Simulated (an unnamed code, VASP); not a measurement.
## NaCl: VASP beside the unnamed code

One calculation is typed for both programs; each brings its own data sets and cutoff. How far apart do they land? The cell comes out of the VASP series on this material, whose earlier steps may have relaxed, scaled or displaced it; both programs get it as it stands.

Program: the unnamed code. Level of theory: plane waves, with VASP 6.6.1 beside it; band structure at HSE06. Results are calculated unless marked as measured.

## (1) Starting point

The structure is cubic, space group Pm-3m (No. 221). The conventional cell has a = 3.502 Å, b = 3.502 Å, c = 3.502 Å, α = 90.00°, β = 90.00°, γ = 90.00°. Nearest to Na lie 8 Cl at 3.03 Å. Cl has 8 Na at 3.03 Å nearest. Farther neighbours and most contacts between anions are not listed.

## (2) the unnamed code: band structure, HSE06

The unnamed code runs on its default PAW (the set named soft_2) files.

Levels along a path test the potential and the projectors away from the mesh points.

File input.yaml:

```yaml
crystal:
  lattice:
    - [3.50219, 0.0, 0.0]
    - [0.0, 3.50219, 0.0]
    - [0.0, 0.0, 3.50219]
  atoms:
    - { symbol: Na, position: [0.0, 0.0, 0.0] }
    - { symbol: Cl, position: [0.5, 0.5, 0.5] }
hamiltonian:
  xc: { exchange: pbe, correlation: pbe, exx: { coeff: 0.25, omega: 0.2 } }
  pseudopotentials: { kind: paw }
kpoints:
  mp_grid: { grid: [4, 4, 4] }
  band_path:
    path:
      - [0.0, 0.0, 0.0]
      - [0.0, 0.28571, 0.0]
      - [0.0, 0.5, 0.0]
      - [0.28571, 0.5, 0.0]
      - [0.5, 0.5, 0.0]
      - [0.42857, 0.42857, 0.0]
      - [0.14286, 0.14286, 0.0]
      - [0.07143, 0.07143, 0.07143]
      - [0.35714, 0.35714, 0.35714]
      - [0.35714, 0.5, 0.35714]
      - [0.07143, 0.5, 0.07143]
      - [0.5, 0.5, 0.14286]
      - [0.5, 0.5, 0.5]
    npoints: 1
scf:
  occupations: { method: gaussian, width: 0.02 }
  n_extra_bands: 7
output:
  forces: true
  stress: true
  eigenvalues: true
  write_density: true
  write_potential: true
  elf: true
  volumetric_format: npy
```

Command:

```
> dft run input.yaml --threads 4 --pin off --max-ram 9216MiB --backend cpu --events-out ev --progress --plain --runs-dir out
```

Numbers of over 12 decimals in the logs are rounded to 6 here.

What it wrote:

```text
Warning: output.stress: scf.convergence.dr2_threshold = 1e-7 eV (the SCF's general default) is looser than the 2e-10 eV advised for a printed stress (1e-10 eV for each atom of the cell: 2). What an SCF threshold leaves in a stress goes as its square root, and in the free energy as the threshold itself, and one threshold admits the most on a small cell: [figures from the program's tests cut] Set scf.convergence.dr2_threshold to 2e-10 eV or tighter. The threshold is an SCF's pass mark: one that does not reach it within its budget of iterations ends unconverged, or closes short of it on a stop that the run arms, and scf.convergence.dr2_threshold's page says what that costs each kind of run
Warning: output.stress: scf.exx.energy_threshold = 1e-6 eV is looser than the 2e-8 eV advised for a stress under a hybrid functional (1e-8 eV for each atom of the cell: 2). Every SCF of the exchange loop can meet its threshold on dr2 while the loop round them stops early: no threshold on dr2 bounds what that leaves in the stress. Set scf.exx.energy_threshold to 2e-8 eV or tighter. The threshold is the loop's pass mark: a loop that does not reach it within its budget of cycles ends unconverged, and scf.exx.energy_threshold's page has the law
scf.n_extra_bands = 7 over 8 filled bands (N_el = 16.0): the run solves 15 bands
Engine: dft, aarch64-unknown-linux-gnu
Pseudopotentials: kind: paw
Pseudopotential: Na, paw, valence charge 9, recommended cutoff 420 eV (normal), Na.paw
Pseudopotential: Cl, paw, valence charge 7, recommended cutoff 420 eV (normal), Cl.paw
Functional definition: unnamed
  parameter a_1 = 0.25
  parameter omega_1 = 0.2/angstrom
  exchange = pbe_x + (-a_1)*pbe_x_sr(omega_1) + a_1*exact_x_sr(omega_1)
  correlation = pbe_c
Crystal: 2 atoms, lattice volume = 42.956 Å³
Basis set: ecut = 420 eV, 847 PW (Γ), exchange–correlation on 48×48×48 points (8 copies of the dense FFT grid, shifted against one another)
Bands: 15, of which v1, the nominal top of the filled ones, is band 8 counted from 1 (7 counted from 0)
Symmetry: 48 space group operations
Space group: Pm-3m (ITA 221), of the structure as read, at distance tolerance 3.5e-5 Å
k-points: 10 of 64
Non-local potential: Na, projectors of the file, l = 0: 3, l = 1: 2, l = 2: 1
Non-local potential: Cl, projectors of the file, l = 0: 2, l = 1: 2, l = 2: 2
PAW form: soft (Blöchl's): semilocal exchange-correlation on the pseudo side does not see the compensation charge
PAW frozen core: Na, regenerated for the run's functional, and the local potential with it (the file was generated under x = pbe(κ = 0.804, μ = 0.219515), c = pbe(β = 0.066725))
PAW frozen core: Cl, regenerated for the run's functional, and the local potential with it (the file was generated under x = pbe(κ = 0.804, μ = 0.219515), c = pbe(β = 0.066725))
PAW one-centre angular grid: Na, 110 points (default); XC on 96 Gauss nodes
PAW one-centre angular grid: Cl, 110 points (default); XC on 64 Gauss nodes
Initial density: superposition of atomic densities (neutral atoms: chi_scale 0, normalization atom), corrected by the library's trained network
Initial wavefunctions: pseudopotential atomic-orbital guess
Functional: x = pbe(κ = 0.804, μ = 0.219515), c = pbe(β = 0.066725), warm-up for x = pbe(κ = 0.804, μ = 0.219515) + 0.25 (exact − pbe) at short range (hse, ω = 0.2 Å⁻¹), c = pbe(β = 0.066725)
SCF iter   1: F=—  HF=-2569.235219 eV  |F-HF|=—  |Δ(HF+E_count)|=         —  Δρ=6.67e-4  dr2=2.20e-4  ethr=1.77e-3  ⟨swp⟩=3.2  Hψ=1046  notcnv=0
preconditioner: auto → none  [insulator: Δε(μ)=3.952 eV  Ē_g=15.587 eV  σ=0.020 eV  W_gap=1.00  n_scr=6 (ndim 8)  ℏωp=16.0 eV  f_vac=0.013  D(μ)=0.00/eV (n_scr^D=0)]
iter 2 solved again at ethr=4.61e-8 eV; its pass at ethr=1.37e-6 eV (dr2=7.37e-6 eV) is discarded
SCF iter   2: F=-2569.235162 eV  HF=-2569.235151 eV  |F-HF|=1.08e-5  |Δ(HF+E_count)|=   6.82e-5  Δρ=1.29e-4  dr2=7.36e-6  ethr=4.61e-8  ⟨swp⟩=2.2  Hψ=564  notcnv=0  defer=2
SCF 1 stopped early in 2 iterations: F = -2569.235162 eV  dr2 = 7.36e-6
  greatest PAW one-centre occupation: 0.999 electrons in one spin orbital (limit 2), on the Na atom at site 0 (counted from 0), in its partial waves of l = 0
Initial density: handed on by an earlier stage of this run
Initial wavefunctions: those handed on with the density
Functional: x = pbe(κ = 0.804, μ = 0.219515) + 0.25 (exact − pbe) at short range (hse, ω = 0.2 Å⁻¹), c = pbe(β = 0.066725)
Exchange kernel: α = 0.2500, screened, ω = 0.2000 Å⁻¹, Wigner–Seitz truncation, v(0) = 1090.7695 eV·Å³, q-mesh 4×4×4, nearest image of the exchange supercell L = 14.01 Å, pair-density grid 18×18×18, without the augmentation charges, whose exchange is taken in its separable form by FFT convolution over the k-point mesh (sized by the pseudopotential files, 24×24×24 at the most), smooth part of the exact exchange by density-matrix convolution
Frozen-core exchange: fock
SCF iter   1: F=—  HF=-2570.172095 eV  |F-HF|=—  |Δ(HF+E_count)|=         —  Δρ=5.03e-3  dr2=6.42e-3  ethr=4.60e-7  ⟨swp⟩=6.5  Hψ=701  notcnv=0
preconditioner: auto → none  [insulator: Δε(μ)=5.288 eV  Ē_g=17.553 eV  σ=0.020 eV  W_gap=1.00  n_scr=6 (ndim 8)  ℏωp=16.0 eV  f_vac=0.013  D(μ)=0.00/eV (n_scr^D=0)]
SCF iter   2: F=—  HF=-2570.169021 eV  |F-HF|=—  |Δ(HF+E_count)|=   3.07e-3  Δρ=1.47e-3  dr2=8.02e-4  ethr=4.60e-7  ⟨swp⟩=4.0  Hψ=399  notcnv=0
SCF iter   3: F=—  HF=-2570.170906 eV  |F-HF|=—  |Δ(HF+E_count)|=   1.88e-3  Δρ=6.98e-4  dr2=1.56e-4  ethr=4.60e-7  ⟨swp⟩=3.0  Hψ=344  notcnv=0
SCF iter   4: F=—  HF=-2570.170869 eV  |F-HF|=—  |Δ(HF+E_count)|=   3.76e-5  Δρ=1.34e-4  dr2=6.84e-6  ethr=4.60e-7  ⟨swp⟩=3.0  Hψ=299  notcnv=0
SCF iter   5: F=-2570.170870 eV  HF=-2570.170870 eV  |F-HF|=2.19e-7  |Δ(HF+E_count)|=   9.57e-7  Δρ=1.19e-5  dr2=1.04e-6  ethr=3.66e-8  ⟨swp⟩=2.5  Hψ=243  notcnv=0
SCF 2 stopped early in 5 iterations: F = -2570.170870 eV  dr2 = 1.04e-6
hybrid outer 1: dexx = +2.024e-3 eV, tail = 7.65e-6 eV
Exchange kernel: α = 0.2500, screened, ω = 0.2000 Å⁻¹, Wigner–Seitz truncation, v(0) = 1090.7695 eV·Å³, q-mesh 4×4×4, nearest image of the exchange supercell L = 14.01 Å, pair-density grid 18×18×18, without the augmentation charges, whose exchange is taken in its separable form by FFT convolution over the k-point mesh (sized by the pseudopotential files, 24×24×24 at the most), smooth part of the exact exchange by density-matrix convolution
Frozen-core exchange: fock
SCF iter   1: F=—  HF=-2570.170811 eV  |F-HF|=—  |Δ(HF+E_count)|=         —  Δρ=4.34e-5  dr2=4.61e-7  ethr=2.39e-7  ⟨swp⟩=4.4  Hψ=391  notcnv=0
preconditioner: auto → none  [insulator: Δε(μ)=5.318 eV  Ē_g=17.552 eV  σ=0.020 eV  W_gap=1.00  n_scr=6 (ndim 8)  ℏωp=16.0 eV  f_vac=0.019  D(μ)=0.00/eV (n_scr^D=0)]
SCF iter   2: F=—  HF=-2570.170811 eV  |F-HF|=—  |Δ(HF+E_count)|=   1.89e-7  Δρ=4.82e-6  dr2=1.17e-8  ethr=2.58e-9  ⟨swp⟩=3.0  Hψ=284  notcnv=0
SCF iter   3: F=-2570.170811 eV  HF=-2570.170811 eV  |F-HF|=2.78e-10  |Δ(HF+E_count)|=   8.86e-8  Δρ=3.18e-6  dr2=2.61e-9  ethr=2.63e-11  ⟨swp⟩=4.2  Hψ=412  notcnv=0  defer=1
SCF 3 converged in 3 iterations: F = -2570.170811 eV  dr2 = 2.61e-9
  Residual-converged pass: ⟨swp⟩=2.0  Hψ=206  notcnv=0  max |occ|·‖R‖ = 2.2e-6 eV (tolerance 2.4e-6 eV)  dr2=2.61e-9  dr2_onsite=7.22e-10  max |Δocc| = 0.0e0
hybrid outer 2: dexx = +8.282e-8 eV, tail = 8.01e-9 eV, Δε = 3.19e-3 eV (about 1.49e-4 eV left of the loop's levels)
NSCF: frozen V_eff on 13 k-points
hybrid SCF converged: 2 outer / 8 inner (+2 warm-up), last move |dexx| = 8.28e-8 eV, tail = 8.01e-9 eV
Stability not checked: this state was not tested for a lower state beside it, because the functional holds exact exchange (a hybrid, or Hartree-Fock), whose exchange loop this test does not read (fock_operator; see scf.lower_state_search)
Free energy (F): -2570.170811 eV
Frozen-core exchange: fock
Harris-Foulkes:  -2570.170811 eV  (|F-HF|=2.78e-10)
Internal energy: -2570.170811 eV  (E = F + TS)
E sigma→0 (E₀):  -2570.170811 eV
Fermi energy:    4.071568 eV
--- Per-component energies (eV) ---
  E_band       = -267.530959
  E_kinetic    = 283.178725
  E_local      = -1476.262458  (includes V_loc(G=0)·N_el)
  E_nonlocal   = 143.480075
  E_hartree    = 516.024873
  E_xc         = -118.021392
  E_vxc        = -138.113659  (∫ρ·V_xc dr)
  E_exx        = -58.609371  (= α·E_x^exact, valence–valence)
  E_paw        = -893.808231  (= ΣΔE_a)
  E_vpaw       = 5.353584  (= ΣTr[D̂ρ^β])
  E_aug_tail   = 0.000061  (compensation charges beyond the density's cutoff)
  E_ewald      = -966.007972
  E_core_change = -0.145122  (= ΣΔE_core)
  E_smearing   = -0.000000  (= −TS)
  E_closure    = 0.000000  (closes the sum)
  Σ components = -2570.170811   (vs F -2570.170811, Δ=0.00e0)
--- Forces (eV/Å), atoms counted from 1 ---
  atom   1  Na    -0.00000000     0.00000000    -0.00000000
  atom   2  Cl     0.00000000    -0.00000000     0.00000000
  max |Σ_I F_I| component: 9.20e-31 eV/Å
--- Stress (GPa, compression-positive) ---
       -0.363919       0.000000       0.000000
        0.000000      -0.363919       0.000000
        0.000000       0.000000      -0.363919
  P = ⅓ Tr σ = -0.3639 GPa (-3.639 kbar)
--- Band table (eV; the first three rows and the last of 10) ---
  k-point 0: bands = [... 4 lower, -13.2126, 0.8807, 0.8807, 0.8807, 6.7306, 11.3192, 11.3192, 18.8324, ... 3 higher]
  k-point 1: bands = [... 4 lower, -13.0284, -0.6075, 1.0047, 1.0047, 8.1135, 12.0125, 12.2336, 15.9746, ... 3 higher]
  k-point 2: bands = [... 4 lower, -12.8294, -1.7237, 1.1351, 1.1351, 9.7090, 11.5423, 13.3238, 14.7409, ... 3 higher]
  k-point 9: bands = [... 4 lower, -12.2430, -0.5838, -0.5838, -0.5838, 9.8551, 9.8551, 9.8551, 14.7527, ... 3 higher]
```

Run time: 11 s. Hardware: 4 threads of Arm Neoverse V1, shared host; peak memory 0.54 GiB; 39 s of CPU time.

## (3) VASP: band structure, HSE06

The same cell, functional, mesh and smearing now go to VASP, with its own data sets and cutoff.

Lines of VASP's logs that name or quote its potential files are left out.

File INCAR:

```
SYSTEM = NaCl
PREC = Accurate
ENCUT = 400
EDIFF = 1E-06
NELM = 100
ISMEAR = 0
SIGMA = 0.02
LREAL = .FALSE.
ALGO = Normal
LHFCALC = .TRUE.
AEXX = 0.25
GGA = PE
HFSCREEN = 0.2
LASPH = .TRUE.
NBANDS = 13
PRECFOCK = Fast
LORBIT = 11
LWAVE = .FALSE.
LCHARG = .FALSE.
KPAR = 4
ISIF = 2
```

File POSCAR:

```
NaCl
1.0
    3.5021900000      0.0000000000      0.0000000000
    0.0000000000      3.5021900000      0.0000000000
    0.0000000000      0.0000000000      3.5021900000
Na Cl
1 1
Direct
    0.0000000000      0.0000000000      0.0000000000
    0.5000000000      0.5000000000      0.5000000000
```

File KPOINTS:

```
Automatic mesh
0
Gamma
4 4 4
0 0 0
```

File KPOINTS_OPT:

```
Line mode
8
Line-mode
Reciprocal
  0.00000000   0.00000000   0.00000000 GAMMA
  0.00000000   0.50000000   0.00000000 X

  0.00000000   0.50000000   0.00000000 X
  0.50000000   0.50000000   0.00000000 M

  0.50000000   0.50000000   0.00000000 M
  0.00000000   0.00000000   0.00000000 GAMMA

  0.00000000   0.00000000   0.00000000 GAMMA
  0.50000000   0.50000000   0.50000000 R

  0.50000000   0.50000000   0.50000000 R
  0.00000000   0.50000000   0.00000000 X

  0.50000000   0.50000000   0.00000000 M
  0.50000000   0.50000000   0.50000000 R
```

Potentials, in the order of the species: Na_pv and Cl (PBE family, release 64).

Command:

```
> mpirun -np 4 vasp_std
```

What it wrote:

```text
[banner, memory and clock lines left out]
running    4 mpi-ranks, on    1 nodes
 distrk:  each k-point on    1 cores,    4 groups
 distr:  one band on    1 cores,    1 groups

 POSCAR found type information on POSCAR NaCl
 POSCAR found :  2 types and       2 ions
 LDA part: xc-table for (Slater+PW92), standard interpolation
 found WAVECAR, reading the header
 POSCAR, INCAR and KPOINTS ok, starting setup
 FFT: planning ... GRIDC
 FFT: planning ... GRID_SOFT
 FFT: planning ... GRID
 reading WAVECAR
 the WAVECAR file was read successfully
 initial charge from wavefunction
 entering main loop
       N       E                     dE             d eps       ncg     rms          rms(c)
DAV:   1    -0.756622987301E+01   -0.75662E+01   -0.15014E-01   260   0.331E+00    0.451E-01
DAV:   2    -0.756722946483E+01   -0.99959E-03   -0.79882E-03   270   0.109E+00    0.328E-01
DAV:   3    -0.756695433712E+01    0.27513E-03   -0.63050E-04   320   0.351E-01    0.197E-01
DAV:   4    -0.756691280598E+01    0.41531E-04   -0.90274E-05   320   0.126E-01    0.119E-01
DAV:   5    -0.756690570962E+01    0.70964E-05   -0.15142E-05   280   0.468E-02    0.702E-02
DAV:   6    -0.756690435308E+01    0.13565E-05   -0.34505E-06   280   0.204E-02    0.408E-02
DAV:   7    -0.756690415588E+01    0.19721E-06   -0.12984E-06   275   0.117E-02
   1 F= -.75669042E+01 E0= -.75669042E+01  d E =-.101646E-19
 Start KPOINTS_OPT (optional k-point list driver)
k-point batch [1-10\48]
       N       E                     dE             ncg
DAV:   1    -0.705464631864E+03   -0.28068E+04      260
DAV:   2    -0.178475017646E+04   -0.10793E+04      270
DAV:   3    -0.187024943341E+04   -0.85499E+02      310
DAV:   4    -0.187223873700E+04   -0.19893E+01      300
DAV:   5    -0.187227776914E+04   -0.39032E-01      335
DAV:   6    -0.187227908366E+04   -0.13145E-02      325
DAV:   7    -0.187227914001E+04   -0.56351E-04      331
DAV:   8    -0.187227914221E+04   -0.21993E-05      291
DAV:   9    -0.187227914230E+04   -0.95667E-07      215
[...]
k-point batch [41-48\48]
       N       E                     dE             ncg
DAV:   1    -0.689929644531E+02   -0.45582E+04      218
DAV:   2    -0.895459532053E+03   -0.82647E+03      243
DAV:   3    -0.955805957976E+03   -0.60346E+02      243
DAV:   4    -0.957201259848E+03   -0.13953E+01      253
DAV:   5    -0.957226302968E+03   -0.25043E-01      263
DAV:   6    -0.957227146941E+03   -0.84397E-03      268
DAV:   7    -0.957227183597E+03   -0.36655E-04      271
DAV:   8    -0.957227185127E+03   -0.15308E-05      237
DAV:   9    -0.957227185205E+03   -0.77944E-07      179
```

Hardware: 4 MPI ranks of AMD EPYC 9R14 (Zen 4), shared host.

(Part 1 of 2 ends here.)

[Lines on the potential files, build, host, timing and source positions are cut from VASP's logs without a mark.]

[Logs are printed without paths, hosts, clocks, repeated set-up lines and the standing remarks that a program may print on its own settings, such as how far it seeks lower states.]

[Hosts, paths, dates, database ids (printed as entryN), source tags and the programs' standing remarks are cut or masked in the printed files.]
